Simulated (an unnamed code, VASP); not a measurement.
# ZnSe (Stilleite) in two plane-wave programs, part 2 of 2

Wanted: the spread between two codes on one cell, functional and k mesh. The cell is taken from a series of runs on this material, whose earlier steps may have relaxed, scaled, displaced or heated it; both programs get it as it stands.

VASP 6.6.1 and the unnamed code.

So far: Starting point; VASP: zone-centre phonons, LDA.

## 3. The unnamed code: zone-centre phonons, LDA

Level of this step: the unnamed code beside VASP: Kohn-Sham DFT, plane waves, LDA (unnamed code).

Unnamed-code runs on norm-conserving files, of PseudoDojo where its log says so.

The same cell, functional (in two slightly different forms) and mesh now go to the unnamed code.

Contents of input.yaml:

```yaml
crystal:
  lattice:
    - [-2.783104566, 0.0, 2.783104566]
    - [0.0, 2.783104566, 2.783104566]
    - [-2.783104566, 2.783104566, 0.0]
  atoms:
    - { symbol: Zn, position: [0.0, 0.0, 0.0] }
    - { symbol: Se, position: [0.25, 0.25, 0.25] }
kpoints:
  mp_grid: { grid: [12, 12, 12] }
hamiltonian:
  xc: lda
  pseudopotentials: { kind: nc, accuracy: standard }
scf:
  occupations: { method: fixed }
output:
  eigenvalues: true
basis:
  ecutwfc: 1170.09
phonons:
  method: dfpt
  dielectric: true
  rigid_motions: translations
  raman: true
```

The run is started by

```console
$ dft run input.yaml --threads 8 --pin off --max-ram 16384MiB --backend cpu --events-out ev --progress --plain --runs-dir out
```

Log:

```text
Engine: dft, x86_64-unknown-linux-gnu
Pseudopotentials: kind: nc
Pseudopotential: Zn, nc, valence charge 20, recommended cutoff 1142.878222 eV (normal), Zn.nc.paw (PseudoDojo's, or run here from an input of PseudoDojo's; its table is named by hamiltonian.pseudopotentials.accuracy)
Pseudopotential: Se, nc, valence charge 16, recommended cutoff 1170.089609 eV (normal), Se.nc.paw (PseudoDojo's, or run here from an input of PseudoDojo's; its table is named by hamiltonian.pseudopotentials.accuracy)
Functional definition: SPW92
  exchange = slater_x
  correlation = pw_c
Crystal: 2 atoms, lattice volume = 43.114 Å³
Basis set: ecut = 1170.09 eV, 3839 PW (Γ), exchange–correlation on 90×90×90 points (8 copies of the dense FFT grid, shifted against one another)
Bands: 22, of which v1, the nominal top of the filled ones, is band 18 counted from 1 (17 counted from 0)
Symmetry: 24 space group operations
k-points: 280 of 1728 (irreducible under 4 space group operations, time reversal used)
Non-local potential: Zn, projectors of the file, l = 0: 2, l = 1: 2, l = 2: 2
Non-local potential: Se, projectors of the file, l = 0: 2, l = 1: 2, l = 2: 2
Initial density: superposition of atomic densities (chi_scale 0.1, normalization cell, long waves kept (reshape's long-wave potential 0.00 eV rms))
Initial wavefunctions: pseudopotential atomic-orbital guess
Functional: x = slater, c = lda
SCF iter   1: F=—  HF=-8985.108738 eV  |F-HF|=—  |Δ(HF+E_count)|=         —  Δρ=9.47e-2  dr2=3.10e0  ethr=3.10e-3  ⟨swp⟩=4.7  Hψ=24020  notcnv=0  defer=542
preconditioner: auto → none  [insulator: Δε(μ)=0.973 eV  Ē_g=13.442 eV  n_scr=14 (ndim 8)  ℏωp=24.0 eV  f_vac=0.113  ε∞_Penn≈4.2]
SCF iter   2: F=—  HF=-8984.020665 eV  |F-HF|=—  |Δ(HF+E_count)|=    1.09e0  Δρ=3.40e-2  dr2=3.37e-1  ethr=3.10e-3  ⟨swp⟩=3.1  Hψ=16318  notcnv=0  defer=399
SCF iter   3: F=—  HF=-8983.914061 eV  |F-HF|=—  |Δ(HF+E_count)|=   1.07e-1  Δρ=1.07e-2  dr2=2.22e-2  ethr=9.37e-4  ⟨swp⟩=3.0  Hψ=11004  notcnv=0  defer=550
SCF iter   4: F=—  HF=-8983.906920 eV  |F-HF|=—  |Δ(HF+E_count)|=   7.14e-3  Δρ=3.00e-3  dr2=1.74e-3  ethr=6.18e-5  ⟨swp⟩=2.8  Hψ=12640  notcnv=0  defer=550
SCF iter   5: F=—  HF=-8983.906283 eV  |F-HF|=—  |Δ(HF+E_count)|=   6.37e-4  Δρ=6.97e-4  dr2=5.92e-5  ethr=4.85e-6  ⟨swp⟩=2.1  Hψ=11398  notcnv=0  defer=550
SCF iter   6: F=—  HF=-8983.906250 eV  |F-HF|=—  |Δ(HF+E_count)|=   3.25e-5  Δρ=1.42e-4  dr2=4.71e-6  ethr=1.64e-7  ⟨swp⟩=3.0  Hψ=11252  notcnv=0  defer=550
SCF iter   7: F=—  HF=-8983.906254 eV  |F-HF|=—  |Δ(HF+E_count)|=   3.53e-6  Δρ=3.23e-5  dr2=2.52e-7  ethr=1.31e-8  ⟨swp⟩=2.0  Hψ=7662  notcnv=0  defer=364
SCF iter   8: F=—  HF=-8983.906442 eV  |F-HF|=—  |Δ(HF+E_count)|=   1.88e-4  Δρ=1.81e-6  dr2=5.32e-10  ethr=6.99e-10  ⟨swp⟩=2.0  Hψ=8400  notcnv=0  defer=164
SCF iter   9: F=-8983.906442 eV  HF=-8983.906442 eV  |F-HF|=1.09e-11  |Δ(HF+E_count)|=  2.55e-11  Δρ=2.27e-7  dr2=8.73e-12  ethr=1.00e-12  ⟨swp⟩=8.7  Hψ=39695  notcnv=0
SCF 1 converged in 9 iterations: F = -8983.906442 eV  dr2 = 8.73e-12
NSCF: frozen V_eff on 2 k-points
DFPT response loops at Γ: preconditioner auto → none (the input reference at scf.mixing.eps_inf says where Resta's filter doesn't serve); β = 0.50; Broyden in place of MSR1
── the response to a field inside a basis, on 14×14×14 k-points: an SCF that follows is theirs, and a resumed run solves both again ──
Bands: 19, of which v1, the nominal top of the filled ones, is band 18 counted from 1 (17 counted from 0)
k-points: 280
Initial density: handed on by an earlier stage of this run
Initial wavefunctions: pseudopotential atomic-orbital guess (no wavefunctions were taken with the density)
Eigensolver: Dense (280 Hₖ)
SCF iter   1: F=—  HF=-8983.892594 eV  |F-HF|=—  |Δ(HF+E_count)|=         —  Δρ=1.32e-4  dr2=8.39e-7  ethr=1.00e-1
preconditioner: auto → none  [insulator: Δε(μ)=1.283 eV  Ē_g=9.697 eV  n_scr=14 (ndim 8)  ℏωp=24.0 eV  f_vac=0.157  ε∞_Penn≈7.1]
SCF iter   2: F=—  HF=-8983.892595 eV  |F-HF|=—  |Δ(HF+E_count)|=   7.86e-7  Δρ=6.59e-5  dr2=2.06e-7  ethr=2.33e-9
SCF iter   3: F=—  HF=-8983.892595 eV  |F-HF|=—  |Δ(HF+E_count)|=   2.96e-7  Δρ=1.23e-5  dr2=4.35e-8  ethr=5.71e-10
SCF iter   4: F=—  HF=-8983.892595 eV  |F-HF|=—  |Δ(HF+E_count)|=   1.43e-8  Δρ=1.37e-6  dr2=2.22e-10  ethr=1.21e-10
SCF iter   5: F=-8983.892595 eV  HF=-8983.892595 eV  |F-HF|=7.28e-12  |Δ(HF+E_count)|=  1.82e-11  Δρ=1.85e-7  dr2=5.69e-12  ethr=1.00e-12
SCF 1 converged in 5 iterations: F = -8983.892595 eV  dr2 = 5.69e-12
DFPT response loops at Γ: mixed as the last ones told, above
DFPT response loops at Γ: mixed as the last ones told, above
WARN: field response: ε∞ stands inside a basis, on 14×14×14 points; the force constants stand on the 12×12×12 k-mesh, whose period is 12.20 times the interband length at k = (0.0000, 0.0000, 0.0000), direct gap 1.251 eV, under 14: take them and everything formed from them as unconverged, and compare with a denser kpoints.mp_grid
SCF converged after 9 iterations
Free energy (F): -8983.906442 eV
Harris-Foulkes:  -8983.906442 eV  (|F-HF|=1.09e-11)
Internal energy: -8983.906442 eV  (E = F + TS)
E sigma→0 (E₀):  -8983.906442 eV
Fermi energy:    8.918670 eV
--- Per-component energies (eV) ---
  E_band       = -982.994585
  E_kinetic    = 4639.611368
  E_local      = -8463.555349  (includes V_loc(G=0)·N_el)
  E_nonlocal   = -2692.349944
  E_hartree    = 3339.204722
  E_xc         = -1252.565543
  E_vxc        = -1145.109931  (∫ρ·V_xc dr)
  E_ewald      = -4554.251696
  E_smearing   = -0.000000  (= −TS)
  E_closure    = 0.000000  (closes the sum)
  Σ components = -8983.906442   (vs F -8983.906442, Δ=0.00e0)
--- Band table (eV; the first three rows and the last of 280) ---
  k-point 0: bands = [... 14 lower, 2.4767, 8.9187, 8.9187, 8.9187, 10.1696, 14.6215, 14.6215, 14.6215]
  k-point 1: bands = [... 14 lower, 2.4758, 8.1135, 8.8392, 8.8392, 10.8154, 14.5563, 14.7532, 14.7532]
  k-point 2: bands = [... 14 lower, 2.4745, 6.8791, 8.6376, 8.6376, 11.4612, 14.7267, 15.0536, 15.0536]
  k-point 279: bands = [... 14 lower, 2.6747, 3.8568, 6.5193, 6.5193, 11.6151, 12.2383, 19.8206, 20.3850]
--- Phonons (Γ-DFPT): 2 representative perturbations + reference, on 280 of 1728 k-points (Σ response iterations 7) ---
  k mesh reduced under 4 symmetry operations, with k and −k counted as one. Each operation leaves every solved perturbation unchanged. A smaller set is not considered because the run solves the response to a homogeneous field
  ASR residual: 3.981e-4 → 0.000e0 eV/Å²; symmetrization residual: 5.598e-7 eV/Å²
  ASR residual per site (eV/Å²): 2.78e-4 3.98e-4
  Γ frequencies (cm⁻¹): 0.00 0.00 0.00 218.74 218.74 218.74
  ε∞ (high-frequency dielectric tensor):
        7.522539     0.000000     0.000000
        0.000000     7.522539    -0.000000
        0.000000    -0.000000     7.522539
  ε⁰ (static dielectric tensor: ions relaxed, cell fixed):
       10.103293    -0.000000     0.000000
       -0.000000    10.103293    -0.000000
        0.000000    -0.000000    10.103293
  ε⁰ − ε∞ (ionic part):
        2.580754    -0.000000     0.000000
       -0.000000     2.580754    -0.000000
        0.000000    -0.000000     2.580754
  softest optical mode at Γ: 218.74 cm⁻¹; the repairs (sum rule, projections) moved no ω² at Γ by more than (1.18 cm⁻¹)²
  Born effective charges Z* (e; rows j = field, columns β = displacement):
    site 0:
         1.96716   -0.00000    0.00000
        -0.00000    1.96716   -0.00000
         0.00000   -0.00000    1.96716
    site 1:
        -1.96716    0.00000   -0.00000
         0.00000   -1.96716    0.00000
        -0.00000    0.00000   -1.96716
  Z* charge neutrality: 6.803e-5 e pre-enforcement
  solved inside a basis spanned on kpoints, on 14×14×14 k-points transformed towards the longest dipole: ε∞ is read to err by 2.0e-2, Z* by 2.1e-2 e (field_mesh: kpoints solves on kpoints); Z* is corrected for what the basis lacks
  Raman tensors (in the event stream and the table raman_tensors.tsv): an entry may err by 9.0e-3 Å², one of the second-order susceptibility by 5.7e-1 pm/V (basis, points and sum rule); their sum over the sites missed zero by 5.394e-5 Å² ahead of its enforcement
  optical modes at Γ without the LO–TO term, one row a degenerate level:
      ω (cm⁻¹)  modes    IR ((D/Å)²/amu)  static Raman (Å⁴/amu)  depolarisation
        218.74      3             7.4881                 1.5914           0.750
  optical modes at Γ + LO–TO along q̂ = [1.0000, 0.0000, 0.0000]:
      ω (cm⁻¹)  modes    IR ((D/Å)²/amu)  static Raman (Å⁴/amu)  depolarisation
        218.74      2             4.9920                 1.0609           0.750
        253.50      1             2.4960                17.7960           0.750
  optical modes at Γ + LO–TO along q̂ = [0.0000, 1.0000, 0.0000]:
      ω (cm⁻¹)  modes    IR ((D/Å)²/amu)  static Raman (Å⁴/amu)  depolarisation
        218.74      2             4.9920                 1.0609           0.750
        253.50      1             2.4960                17.7960           0.750
  optical modes at Γ + LO–TO along q̂ = [0.0000, 0.0000, 1.0000]:
      ω (cm⁻¹)  modes    IR ((D/Å)²/amu)  static Raman (Å⁴/amu)  depolarisation
        218.74      2             4.9920                 1.0609           0.750
        253.50      1             2.4960                17.7960           0.750
```

Run time: 5.7 min. Hardware: 8 threads of Intel Xeon at 2.70GHz, shared host; peak memory 3.9 GiB.

## 4. Differences

Known differences besides the potentials themselves: fixed occupations in the unnamed code, narrow Gaussian smearing in VASP; VASP's response is taken on the typed mesh, the unnamed code refines its own for the field response alone; the data sets hold 36 valence electrons in the unnamed code (on norm-conserving files, of PseudoDojo where its log says so) and 18 in VASP; the cutoff is 1170.09 eV in the unnamed code and 500 eV in VASP; VASP's log shows a relativistic correction to its local exchange, the unnamed code's none. Total energies have different zeros and are not compared.

Both answers:

| quantity | unnamed code | VASP | difference |
| --- | --- | --- | --- |
| ε∞ xx | 7.52 | 7.51 | +0.10 % |
| ε∞ yy | 7.52 | 7.51 | +0.10 % |
| ε∞ zz | 7.52 | 7.51 | +0.10 % |
| Born charge of Zn1 (mean of the diagonal) (e) | 1.97 | 1.97 | 0.00 |
| Born charge of Se2 (mean of the diagonal) (e) | -1.97 | -1.97 | 0.00 |
| optical mode 1 to 3 (cm⁻¹) | 218.7 | 219.5 | -0.36 % |

Modes are paired by rising frequency, not by their patterns, so a pair may set unlike modes beside each other; they are those without the splitting of longitudinal modes.

## 5. Results

```
r.m.s. difference of the optical zone-centre modes, each program's sorted by frequency (zone-centre phonons, LDA) : 0.79 cm⁻¹
```

In words: The r.m.s. difference of the optical zone-centre modes, each program's sorted by frequency is 0.79 cm⁻¹ (zone-centre phonons, LDA). The data sets hold unlike numbers of valence electrons (36 in the unnamed code and 18 in VASP), so part of the differences may come from the potentials. How closely two codes agree says nothing of how well the functional describes the real material.

[Lines on the potential files, build, host, timing and source positions are cut from VASP's logs without a mark.]

[Logs are printed without paths, hosts, clocks, repeated set-up lines and the standing remarks that a program may print on its own settings, such as how far it seeks lower states.]

[Hosts, paths, dates, database ids (printed as entryN), source tags and the programs' standing remarks are cut or masked in the printed files.]

[VASP runs that did not converge can be left out without a line of their own.]
